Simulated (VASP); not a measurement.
# YSi2Rh2 (I4/mmm) in VASP: relaxation of cell and atoms with r2SCAN

Aim: the relaxation of cell and atoms of YSi2Rh2 with r2SCAN.

All numbers are computed with VASP 6.6.1; they aren't measurements. Logs are shortened: lines on timing, memory, paths and dates and some standing lists are left out, and cuts for length are marked.

**1. The cell of the first run**

It takes space group I4/mmm (No. 139, tetragonal). The conventional cell has a = 4.031 Å, b = 4.031 Å, c = 9.920 Å, α = 90.00°, β = 90.00°, γ = 90.00°. Y (site symmetry 4/mmm) has 10 Si at 3.11 to 3.72 Å and 8 Rh at 3.20 Å and 4 Y at 4.03 Å within 4.1 Å. Within 3.2 Å of Si (site symmetry 4mm) lie 4 Rh at 2.37 Å and 1 Si at 2.48 Å and 4 Y at 3.11 Å. Rh (site symmetry -4m2) has 4 Si at 2.37 Å and 4 Rh at 2.85 Å and 4 Y at 3.20 Å within 3.2 Å.

**2. Relaxation of cell and atoms, r2SCAN**

File POSCAR:

```
YSi2Rh2
1.0
   -2.0155000000      2.0155000000      4.9600000000
    2.0155000000     -2.0155000000      4.9600000000
    2.0155000000      2.0155000000     -4.9600000000
Y Si Rh
1 2 2
Direct
    0.0000000000      0.0000000000      0.0000000000
    0.3750000000      0.3750000000      0.0000000000
    0.6250000000      0.6250000000      0.0000000000
    0.7500000000      0.2500000000      0.5000000000
    0.2500000000      0.7500000000      0.5000000000
```

File INCAR.step1:

```
SYSTEM = YSi2Rh2
  ALGO = Normal
  EDIFF = 1E-4
  ENCUT = 600
  GGA = PE
  ISMEAR = 0
  LASPH = .True.
  LCHARG = .False.
  LREAL = .False.
  LWAVE = .True.
  NELM = 60
  PREC = Accurate
  SIGMA = 0.1
```

File INCAR.step2:

```
SYSTEM = YSi2Rh2
  ALGO = Normal
  EDIFF = 1E-6
  EDIFFG = -0.04
  ENCUT = 600
  IBRION = 2
  ISIF = 3
  ISMEAR = 0
  ISTART = 1
  LASPH = .True.
  LCHARG = .False.
  LMIXTAU = .True.
  LREAL = .False.
  LWAVE = .False.
  METAGGA = R2SCAN
  NELM = 60
  NSW = 90
  PREC = Accurate
  SIGMA = 0.1
```

File KPOINTS:

```
k-points
0
Gamma
  6 6 6
  0 0 0
```

Potentials or basis: VASP PAW PBE potentials, release 64 (Y_sv, Si, Rh_pv).

Started as:

```sh
$ cat potpaw_PBE.64/Y_sv/POTCAR potpaw_PBE.64/Si/POTCAR potpaw_PBE.64/Rh_pv/POTCAR > POTCAR
$ cp INCAR.step1 INCAR
$ mpirun -np 1 vasp_std > vasp.out
$ cp INCAR.step2 INCAR
$ mpirun -np 1 vasp_std > vasp.out
```

OUTCAR:

```text
SYSTEM = YSi2Rh2
   EDIFF = 1E-6
   EDIFFG = -0.04
   ENCUT = 600
   IBRION = 2
   ISIF = 3
   ISMEAR = 0
   ISTART = 1
   LASPH = .True.
   LREAL = .False.
   METAGGA = R2SCAN
   NELM = 60
   NSW = 90
   PREC = Accurate

 ion  position               nearest neighbor table
   1  0.000  0.000  0.000-   3 3.11   3 3.11   3 3.11   2 3.11   3 3.11   2 3.11   2 3.11   2 3.11
                             5 3.20   5 3.20   4 3.20   4 3.20   4 3.20   5 3.20   5 3.20   4 3.20
   2  0.375  0.375  0.000-   4 2.37   5 2.37   5 2.37   4 2.37   3 2.48   1 3.11   1 3.11   1 3.11
                             1 3.11   1 3.72
   3  0.625  0.625  0.000-   5 2.37   4 2.37   4 2.37   5 2.37   2 2.48   1 3.11   1 3.11   1 3.11
                             1 3.11   1 3.72
   4  0.750  0.250  0.500-   2 2.37   3 2.37   2 2.37   3 2.37   5 2.85   5 2.85   5 2.85   5 2.85
                             1 3.20   1 3.20   1 3.20   1 3.20
   5  0.250  0.750  0.500-   2 2.37   3 2.37   2 2.37   3 2.37   4 2.85   4 2.85   4 2.85   4 2.85
                             1 3.20   1 3.20   1 3.20   1 3.20

  LATTYP: Found a body centered tetragonal cell.
 ALAT       =     4.0310000000
 C/A-ratio  =     2.4609278095

  Lattice vectors:

 A1 = (  -2.0155000000,   2.0155000000,   4.9600000000)
 A2 = (   2.0155000000,  -2.0155000000,   4.9600000000)
 A3 = (   2.0155000000,   2.0155000000,  -4.9600000000)

Analysis of symmetry for initial positions (statically):
=====================================================================
 Subroutine PRICEL returns:
 Original cell was already a primitive cell.

 Routine SETGRP: Setting up the symmetry group for a
 body centered tetragonal supercell.

 Subroutine GETGRP returns: Found 16 space group operations
 (whereof 16 operations were pure point group operations)
 out of a pool of 16 trial point group operations.

The static configuration has the point symmetry D_4h.

Analysis of symmetry for dynamics (positions and initial velocities):
=====================================================================
 Subroutine PRICEL returns:
 Original cell was already a primitive cell.

 Routine SETGRP: Setting up the symmetry group for a
 body centered tetragonal supercell.

 Subroutine GETGRP returns: Found 16 space group operations
 (whereof 16 operations were pure point group operations)
 out of a pool of 16 trial point group operations.

The dynamic configuration has the point symmetry D_4h.

 Subroutine INISYM returns: Found 16 space group operations
 (whereof 16 operations are pure point group operations),
 and found     1 'primitive' translations

----------------------------------------------------------------------------------------

                                     Primitive cell

  volume of cell :      80.5948

  direct lattice vectors                    reciprocal lattice vectors
    -2.015500000  2.015500000  4.960000000     0.000000000  0.248077400  0.100806452
     2.015500000 -2.015500000  4.960000000     0.248077400  0.000000000  0.100806452
     2.015500000  2.015500000 -4.960000000     0.248077400  0.248077400  0.000000000

  length of vectors
     5.720671333  5.720671333  5.720671333     0.267776655  0.267776655  0.350834424

  position of ions in fractional coordinates (direct lattice)
     0.000000000  0.000000000  0.000000000
     0.375000000  0.375000000  0.000000000
     0.625000000  0.625000000  0.000000000
     0.750000000  0.250000000  0.500000000
     0.250000000  0.750000000  0.500000000

  ion indices of the primitive-cell ions
   primitive index   ion index
                 1           1
                 2           2
                 3           3
                 4           4
                 5           5

----------------------------------------------------------------------------------------

 KPOINTS: k-points

Automatic generation of k-mesh.
 Grid dimensions read from file:
 generate k-points for:    6    6    6

 Generating k-lattice:

  Cartesian coordinates                     Fractional coordinates (reciprocal lattice)
     0.000000000  0.041346233  0.016801075     0.166666667  0.000000000 -0.000000000
     0.041346233  0.000000000  0.016801075     0.000000000  0.166666667 -0.000000000
     0.041346233  0.041346233  0.000000000     0.000000000  0.000000000  0.166666667

  Length of vectors
     0.044629443  0.044629443  0.058472404

  Shift w.r.t. Gamma in fractional coordinates (k-lattice)
     0.000000000  0.000000000  0.000000000

 Subroutine IBZKPT returns following result:
 ===========================================

 Found     30 irreducible k-points:

 Following reciprocal coordinates:
            Coordinates               Weight
  0.000000  0.000000  0.000000      1.000000
  0.166667  0.000000  0.000000      8.000000
  0.333333  0.000000  0.000000      8.000000
  0.500000  0.000000  0.000000      4.000000
  0.166667  0.166667  0.000000      8.000000
  0.333333  0.166667  0.000000     16.000000
[... 16 lines left out ...]
 -0.333333 -0.333333  0.166667      8.000000
 -0.166667 -0.333333  0.166667      8.000000
 [... further k-points ...]
   k-points           NKPTS =     30   k-points in BZ     NKDIM =     30   number of bands    NBANDS=     29
   number of dos      NEDOS =    301   number of ions     NIONS =      5
   total plane-waves  NPLWV = 110592
   dimension x,y,z NGX =    48 NGY =   48 NGZ =   48
   dimension x,y,z NGXF=    96 NGYF=   96 NGZF=   96
   ions per type =               1   2   2
   NGX,Y,Z   is equivalent  to a cutoff of  13.95, 13.95, 13.95 a.u.
   NGXF,Y,Z  is equivalent  to a cutoff of  27.90, 27.90, 27.90 a.u.
 SYSTEM =  YSi2Rh2
   PREC   = accura    normal or accurate (medium, high low for compatibility)
   ISTART =      1    job   : 0-new  1-cont  2-samecut
   ICHARG =      0    charge: 1-file 2-atom 10-const
   ISPIN  =      1    spin polarized calculation?
   LNONCOLLINEAR =      F non collinear calculations
   LSORBIT =      F    spin-orbit coupling
   LASPH  =      T    aspherical Exc in radial PAW
   ENCUT  =  600.0 eV  44.10 Ry    6.64 a.u.  11.43 11.43 11.43*2*pi/ulx,y,z
   NELM   =     60;   NELMIN=  2; NELMDL=  0     # of ELM steps
   EDIFF  = 0.1E-05   stopping-criterion for ELM
   LREAL  =      F    real-space projection
   EDIFFG = -.4E-01   stopping-criterion for IOM
   NSW    =     90    number of steps for IOM
   IBRION =      2    ionic relax: 0-MD 1-quasi-New 2-CG
   NFREE  =      1    steps in history (QN), initial steepest desc. (CG)
   ISIF   =      3    stress and relaxation
   ISYM   =      2    0-nonsym 1-usesym 2-fastsym
   POTIM  = 0.5000    time-step for ionic-motion
   TEBEG  =    0.0;   TEEND  =   0.0 temperature during run
   PSTRESS=    0.0 pullay stress
   NELECT =      49.0000    total number of electrons
   NUPDOWN=      -1.0000    fix difference up-down
   EMIN   =  10.00;   EMAX   =-10.00  energy-range for DOS
   EFERMI =   0.00;   METHOD = LEGACY
   ISMEAR =     0;   SIGMA  =   0.10  broadening in eV -4-tet -1-fermi 0-gaus
   EFERMI_NEDOS =   21; number of points for ismear=-14 and -15
   IALGO  =     38    algorithm
   IMIX   =      4    mixing-type and parameters
     AMIX     =   0.40;   BMIX     =  1.00
     AMIX_MAG =   1.60;   BMIX_MAG =  1.00
  volume/ion in A,a.u.               =      16.12       108.78
  Fermi-wavevector in a.u.,A,eV,Ry     =   1.386876  2.620816 26.169803  1.923426
  Thomas-Fermi vector in A             =   2.511151
   LORBIT       =      0    0 simple, 1 ext, 2 COOP (PROOUT), +10 PAW based schemes
   METAGGA = R2SCAN    functional components
   LHFCALC =     F    Hartree Fock is set to
   AEXX    =    0.0000 exact exchange contribution
   IVDW    =     0    specifies the selected vdW correction
   LEPSILON=     F    determine dielectric tensor
   LRPA    =     F    only Hartree local field effects (RPA)
 conjugate gradient relaxation of ions
 non-spin polarized calculation
 Gauss-broadening in eV      SIGMA  =   0.10
  energy-cutoff  :      600.00
  volume of cell :       80.59
 maximum number of plane-waves:      2714
 NGX is ok and might be reduce to    48
   NGX = 23   NGY = 23   NGZ = 23

--------------------------------------- Ionic step        1  -------------------------------------------

 number of electron      49.0000001 magnetization

 Free energy of the ion-electron system (eV)
  ---------------------------------------------------
  ext. energy  EPLUGINS =         0.00000000
  ---------------------------------------------------
  free energy    TOTEN  =       -92.10723048 eV

  energy without entropy =      -92.09940754  energy(sigma->0) =      -92.10331901

------------------------ aborting loop because EDIFF is reached ----------------------------------------

  FORCE on cell =-STRESS in cart. coord.  units (eV):
  Direction    XX          YY          ZZ          XY          YZ          ZX
  --------------------------------------------------------------------------------------
  -------------------------------------------------------------------------------------
  Total        1.3572484      1.3572484      1.0433747      0.0000000     -0.0000000      0.0000000
  in kB       26.9812857     26.9812857     20.7416642      0.0000000     -0.0000000      0.0000000
  external PRESSURE =      24.9014119 kB  Pullay stress =       0.0000000 kB
[... 102 lines left out ...]
  energy  without entropy=      -92.1131270497  energy(sigma->0) =      -92.11714731

--------------------------------------- Ionic step        4  -------------------------------------------

 number of electron      49.0000003 magnetization

 Free energy of the ion-electron system (eV)
  ---------------------------------------------------
  ext. energy  EPLUGINS =         0.00000000
  ---------------------------------------------------
  free energy    TOTEN  =       -92.12383382 eV

  energy without entropy =      -92.11568068  energy(sigma->0) =      -92.11975725

 E-fermi :   8.8545     XC(G=0): -12.7024

 val. band max:        8.8236850112   @ k =   0.5000   0.0000   0.0000
 cond. band min:       8.9020302302   @ k =   0.5000   0.5000   0.5000
 fundamental gap:      0.0783452189
 Fermi energy:         8.8545307932

 k-point     1 :       0.0000    0.0000    0.0000
  band No.  band energies     occupation
      1     -39.5056      2.00000
      2     -39.5056      2.00000
      3     -39.2936      2.00000
      4     -39.2936      2.00000
      5     -39.2824      2.00000
      6     -39.2313      2.00000
[... 757 lines left out ...]
     28      11.2652      0.00000
     29      13.1620      0.00000

 [... further k-points ...]

------------------------ aborting loop because EDIFF is reached ----------------------------------------

  FORCE on cell =-STRESS in cart. coord.  units (eV):
  Direction    XX          YY          ZZ          XY          YZ          ZX
  --------------------------------------------------------------------------------------
  -------------------------------------------------------------------------------------
  Total       -0.0699579     -0.0699579     -0.0110083      0.0000000     -0.0000000      0.0000000
  in kB       -1.3759376     -1.3759376     -0.2165114      0.0000000     -0.0000000      0.0000000
  external PRESSURE =      -0.9894622 kB  Pullay stress =       0.0000000 kB
[... 20 lines left out ...]
  FREE ENERGIE OF THE ION-ELECTRON SYSTEM (eV)
  ---------------------------------------------------
  free  energy   TOTEN  =       -92.1238338175 eV

  energy  without entropy=      -92.1156806770  energy(sigma->0) =      -92.11975725

 reached required accuracy - stopping structural energy minimisation
```

Run time: 56 min. Hardware: 1 thread of Intel Xeon 8259CL, shared host; peak memory 0.46 GiB.

What came out:

| Quantity | Value |
| --- | --- |
| Free energy | -92.1238 eV |
| Relaxed volume | 16.29 Å³/atom |
| Relaxed cell | a = 5.737 Å, b = 5.737 Å, c = 5.737 Å, α = 138.69°, β = 138.69°, γ = 59.85° |
| Space group after relaxing (to 0.1 Å) | I4/mmm (No. 139) |
| Energy gained by relaxing | 3.3 meV/atom |
| Ionic steps | 4 |
| Pressure after relaxing | -0.1 GPa |
| Largest force after relaxing | 0.040 eV/Å |
| Band gap on the k mesh | zero (an odd number of electrons rules out a gap without spin polarisation) |

Forces in eV/Å, atoms in the order of the input:
```
Y    0.000  0.000  0.000
Si   0.000  0.000  0.040
Si   0.000  0.000 -0.040
Rh   0.000  0.000  0.000
Rh   0.000  0.000  0.000
```

Stress tensor (GPa, compression positive):
```
-0.14  0.00  0.00
 0.00 -0.14  0.00
 0.00  0.00 -0.02
```

Step by step:
| step | energy change (eV) | largest force (eV/Å) | pressure (GPa) | volume (Å³) |
| --- | --- | --- | --- | --- |
| 1 | 0.0000 | 0.4964 | 2.49 | 80.59 |
| 2 | 0.0151 | 0.2442 | -4.44 | 83.55 |
| 3 | -0.0139 | 0.1820 | -0.48 | 81.78 |
| 4 | -0.0166 | 0.0400 | -0.10 | 81.46 |

Final structure:
```
Y Si Rh
1.0
    -2.02385    2.02385    4.97203
     2.02385   -2.02385    4.97203
     2.02385    2.02385   -4.97203
Y Si Rh
1 2 2
Direct
  0.00000 0.00000 0.00000
  0.37692 0.37692 0.00000
  0.62308 0.62308 0.00000
  0.75000 0.25000 0.50000
  0.25000 0.75000 0.50000
```

Caveat: the PAW data sets were made with another functional, which shifts forces and pressure a little. Zero-point motion and thermal expansion aren't in these numbers.

The gap in the log of VASP goes by the Fermi energy; the results here count the filled bands.